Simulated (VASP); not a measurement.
# BaAlSi in VASP: notebook, part 2 of 2

VASP 6.6.1. Earlier steps stand in the parts before.

## Step 3: Electric field gradients, r2SCAN (shortest bond scaled by 1.1)

Contents of POSCAR:

```
BaAlSi
1.0
    4.3076144190      0.0000000000      0.0000000000
   -2.1538072095      3.7305035166      0.0000000000
    0.0000000000      0.0000000000      5.2258549700
Ba Al Si
1 1 1
Direct
    0.0000000000      0.0000000000      0.0000000000
    0.6833333333      0.3666666667      0.5000000000
    0.3166666667      0.6333333333      0.5000000000
```

Contents of INCAR.step1:

```
  PREC = Accurate
  ENCUT = 520
  ISMEAR = -1
  SIGMA = 0.05
  LREAL = False
  LASPH = True
  NELM = 60
  NBANDS = 16
  GGA = PE
  ALGO = Normal
  EDIFF = 1E-4
  LWAVE = True
  LCHARG = False
```

Contents of INCAR.step2:

```
  PREC = Accurate
  ENCUT = 520
  EDIFF = 1E-8
  ISMEAR = -1
  SIGMA = 0.05
  LREAL = False
  LASPH = True
  NELM = 60
  ALGO = Normal
  ISIF = 2
  LWAVE = False
  LCHARG = False
  METAGGA = R2SCAN
  LMIXTAU = True
  LEFG = True
  NBANDS = 16
  ISTART = 1
```

Contents of KPOINTS:

```
Automatic mesh
0
Gamma
  8 8 6
```

Potentials or basis: VASP PAW PBE potentials, release 64 (Ba_sv, Al, Si).

Command:

```sh
$ cat potpaw_PBE.64/Ba_sv/POTCAR potpaw_PBE.64/Al/POTCAR potpaw_PBE.64/Si/POTCAR > POTCAR
$ cp INCAR.step1 INCAR
$ mpirun -np 1 vasp_std > vasp.out
$ cp INCAR.step2 INCAR
$ mpirun -np 1 vasp_std > vasp.out
```

OUTCAR:

```text
PREC = Accurate
   ENCUT = 520
   EDIFF = 1E-8
   ISMEAR = -1
   LREAL = False
   LASPH = True
   NELM = 60
   ISIF = 2
   METAGGA = R2SCAN
   ISTART = 1

 ion  position               nearest neighbor table
   1  0.000  0.000  0.000-   3 3.52   3 3.52   2 3.52   2 3.52   2 3.65   2 3.65   3 3.65   3 3.65
                             2 3.65   3 3.65   2 3.65   3 3.65
   2  0.683  0.367  0.500-   3 2.37   3 2.37   3 2.74   1 3.52   1 3.52   1 3.65   1 3.65   1 3.65
                             1 3.65
   3  0.317  0.633  0.500-   2 2.37   2 2.37   2 2.74   1 3.52   1 3.52   1 3.65   1 3.65   1 3.65
                             1 3.65

  LATTYP: Found a hexagonal cell.
 ALAT       =     4.3076144190
 C/A-ratio  =     1.2131668394

  Lattice vectors:

 A1 = (   4.3076144190,   0.0000000000,   0.0000000000)
 A2 = (  -2.1538072095,   3.7305035166,   0.0000000000)
 A3 = (   0.0000000000,   0.0000000000,   5.2258549700)

Analysis of symmetry for initial positions (statically):
=====================================================================
 Subroutine PRICEL returns:
 Original cell was already a primitive cell.

 Routine SETGRP: Setting up the symmetry group for a
 hexagonal supercell.

 Subroutine GETGRP returns: Found  4 space group operations
 (whereof  4 operations were pure point group operations)
 out of a pool of 24 trial point group operations.

The static configuration has the point symmetry C_2v.

Analysis of symmetry for dynamics (positions and initial velocities):
=====================================================================
 Subroutine PRICEL returns:
 Original cell was already a primitive cell.

 Routine SETGRP: Setting up the symmetry group for a
 hexagonal supercell.

 Subroutine GETGRP returns: Found  4 space group operations
 (whereof  4 operations were pure point group operations)
 out of a pool of 24 trial point group operations.

The dynamic configuration has the point symmetry C_2v.

 Subroutine INISYM returns: Found  4 space group operations
 (whereof  4 operations are pure point group operations),
 and found     1 'primitive' translations

----------------------------------------------------------------------------------------

                                     Primitive cell

  volume of cell :      83.9772

  direct lattice vectors                    reciprocal lattice vectors
     4.307614419  0.000000000  0.000000000     0.232147055  0.134030165  0.000000000
    -2.153807210  3.730503517  0.000000000     0.000000000  0.268060329  0.000000000
     0.000000000  0.000000000  5.225854970     0.000000000  0.000000000  0.191356248

  length of vectors
     4.307614419  4.307614419  5.225854970     0.268060329  0.268060329  0.191356248

  position of ions in fractional coordinates (direct lattice)
     0.000000000  0.000000000  0.000000000
     0.683333333  0.366666667  0.500000000
     0.316666667  0.633333333  0.500000000

  ion indices of the primitive-cell ions
   primitive index   ion index
                 1           1
                 2           2
                 3           3

----------------------------------------------------------------------------------------

[... 79 lines left out ...]
   PSTRESS=    0.0 pullay stress
   NELECT =      17.0000    total number of electrons
   NUPDOWN=      -1.0000    fix difference up-down
   EMIN   =  10.00;   EMAX   =-10.00  energy-range for DOS
   EFERMI =   0.00;   METHOD = LEGACY
   ISMEAR =    -1;   SIGMA  =   0.05  broadening in eV -4-tet -1-fermi 0-gaus
   EFERMI_NEDOS =   21; number of points for ismear=-14 and -15
   IALGO  =     38    algorithm
   IMIX   =      4    mixing-type and parameters
     AMIX     =   0.40;   BMIX     =  1.00
     AMIX_MAG =   1.60;   BMIX_MAG =  1.00
  volume/ion in A,a.u.               =      27.99       188.90
  Fermi-wavevector in a.u.,A,eV,Ry     =   0.961252  1.816503 12.571857  0.924005
  Thomas-Fermi vector in A             =   2.090608
   LORBIT       =      0    0 simple, 1 ext, 2 COOP (PROOUT), +10 PAW based schemes
   METAGGA = R2SCAN    functional components
   LHFCALC =     F    Hartree Fock is set to
   AEXX    =    0.0000 exact exchange contribution
   IVDW    =     0    specifies the selected vdW correction
   LEPSILON=     F    determine dielectric tensor
   LRPA    =     F    only Hartree local field effects (RPA)
 non-spin polarized calculation
  energy-cutoff  :      520.00
  volume of cell :       83.98
 maximum number of plane-waves:      2280
   NGX = 17   NGY = 17   NGZ = 19

 number of electron      17.0000001 magnetization

 Free energy of the ion-electron system (eV)
  ---------------------------------------------------
  ext. energy  EPLUGINS =         0.00000000
  ---------------------------------------------------
  free energy    TOTEN  =       -43.08010131 eV

  energy without entropy =      -43.06949738  energy(sigma->0) =      -43.07479934

 E-fermi :   4.3107     XC(G=0):  -9.4542

 val. band max:        4.2964353032   @ k =   0.1250  -0.0000   0.0000
 cond. band min:       4.3316008706   @ k =   0.0000   0.2500   0.1667
 fundamental gap:      0.0351655674
 Fermi energy:         4.3107214060

 k-point     1 :       0.0000    0.0000    0.0000
  band No.  band energies     occupation
      1     -24.6359      2.00000
      2      -9.5450      2.00000
      3      -9.2382      2.00000
      4      -9.2320      2.00000
      5      -5.5193      2.00000
      6       2.4928      2.00000
[... 433 lines left out ...]
      3      -9.3328      2.00000
      4      -9.2494      2.00000
      5      -5.1854      2.00000
      6       1.8885      2.00000
[... 8 lines left out ...]
     15       8.6906      0.00000
     16       9.5168      0.00000

 [... further k-points ...]
[... 5 lines left out ...]
  --------------------------------------------------------------------------------------
  -------------------------------------------------------------------------------------
  Total        1.6581382     -0.1786266      0.0175855      0.0000000      0.0000000      0.0000000
  in kB       31.6351335     -3.4079655      0.3355091      0.0000000      0.0000000      0.0000000
  external PRESSURE =       9.5208924 kB  Pullay stress =       0.0000000 kB

 VOLUME and BASIS-vectors are now :
 -----------------------------------------------------------------------------
  energy-cutoff  :      520.00
  volume of cell :       83.98
      direct lattice vectors                 reciprocal lattice vectors
     4.307614419  0.000000000  0.000000000     0.232147055  0.134030165  0.000000000
    -2.153807210  3.730503517  0.000000000     0.000000000  0.268060329  0.000000000
     0.000000000  0.000000000  5.225854970     0.000000000  0.000000000  0.191356248

 POSITION                                       TOTAL-FORCE (eV/Angst)
 -----------------------------------------------------------------------------------
      0.00000      0.00000      0.00000         0.000000      0.045043      0.000000
      2.15381      1.36785      2.61293        -0.000000     -1.702086      0.000000
      0.00000      2.36265      2.61293         0.000000      1.657043      0.000000
 -----------------------------------------------------------------------------------
    total drift:                                0.000004      0.001573      0.000000

  FREE ENERGIE OF THE ION-ELECTRON SYSTEM (eV)
  ---------------------------------------------------
  free  energy   TOTEN  =       -43.0801013056 eV

  energy  without entropy=      -43.0694973838  energy(sigma->0) =      -43.07479934

 Electric field gradients (V/A^2)
---------------------------------------------------------------------
 ion       V_xx      V_yy      V_zz      V_xy      V_xz      V_yz
---------------------------------------------------------------------
   1      19.627     2.098   -21.725     0.000     0.000    -0.000
   2     -23.078    17.779     5.300     0.000    -0.000    -0.000
   3     -14.100     9.084     5.015     0.000    -0.000     0.000
---------------------------------------------------------------------

 Electric field gradients after diagonalization (V/A^2)
 (convention: |V_zz| > |V_xx| > |V_yy|)
----------------------------------------------------------------------
 ion       V_xx      V_yy      V_zz     asymmetry (V_yy - V_xx)/ V_zz
----------------------------------------------------------------------
   1      19.627     2.098   -21.725       0.807
   2      17.779     5.300   -23.078       0.541
   3       9.084     5.015   -14.100       0.289
----------------------------------------------------------------------

           NMR quadrupolar parameters

 Cq : quadrupolar parameter    Cq=e*Q*V_zz/h
 eta: asymmetry parameters     (V_yy - V_xx)/ V_zz
 Q  : nuclear electric quadrupole moment in mb (millibarn)
----------------------------------------------------------------------
 ion       Cq(MHz)       eta       Q (mb)
----------------------------------------------------------------------
   1      -0.053       0.807       1.000
   2      -0.056       0.541       1.000
   3      -0.034       0.289       1.000
----------------------------------------------------------------------
```

Wall time 4.7 min (1 thread of AMD EPYC 9R45 (Zen 5), shared host); peak memory 0.27 GiB.

Results:

```
Free energy                             : -43.0801 eV
Pressure                                : 1.0 GPa
Largest force                           : 1.702 eV/Å
Band gap on the k mesh                  : zero (an odd number of electrons rules out a gap without spin polarisation)
Largest electric field gradient by atom : Ba -21.7; Al -23.1; Si -14.1 V/Å²
```

Forces in eV/Å, atoms in the order of the input:
```
Ba   0.000  0.045  0.000
Al   0.000 -1.702  0.000
Si   0.000  1.657  0.000
```

Levels at points of the mesh, in eV from the Fermi level:
| k point | band 6 | band 7 | band 8 | band 9 | band 10 | band 11 | band 12 | band 13 |
| --- | --- | --- | --- | --- | --- | --- | --- | --- |
| (0.00, 0.00, 0.00) | -1.82 | -1.75 | -0.71 | -0.26 | 1.00 | 2.18 | 3.32 | 3.98 |
| (0.50, 0.00, 0.00) | -6.12 | -1.87 | -1.81 | -0.40 | 0.94 | 2.48 | 2.82 | 4.18 |
| (0.00, 0.50, 0.00) | -5.40 | -2.39 | -2.26 | -0.71 | 1.82 | 2.65 | 2.86 | 4.01 |
| (0.00, 0.00, 0.50) | -3.70 | -1.59 | -0.43 | 1.21 | 1.45 | 1.96 | 2.14 | 2.30 |
| (0.50, 0.00, 0.50) | -5.79 | -2.29 | -1.66 | -0.62 | 1.24 | 3.27 | 4.15 | 5.50 |
| (0.00, 0.50, 0.50) | -4.84 | -2.76 | -1.43 | -0.74 | 0.77 | 3.39 | 4.02 | 5.29 |

Electric field gradients, principal values (V/Å²):
```
atom  least  middle  greatest (by size)
1 Ba  2.098  19.627             -21.725
2 Al  5.300  17.779             -23.078
3 Si  5.015   9.084             -14.100
```

Caveat: the cell differs from its parent crystal (shortest bond scaled by 1.1); without QUAD_EFG the Cq values of the log hold for a quadrupole moment of 1 mb, not for the nuclei; the PAW data sets were made with another functional, which shifts forces and pressure a little; spin-orbit coupling is left out, which moves the levels of the heavy elements.

The gap in the log of VASP goes by the Fermi energy; the results here count the filled bands.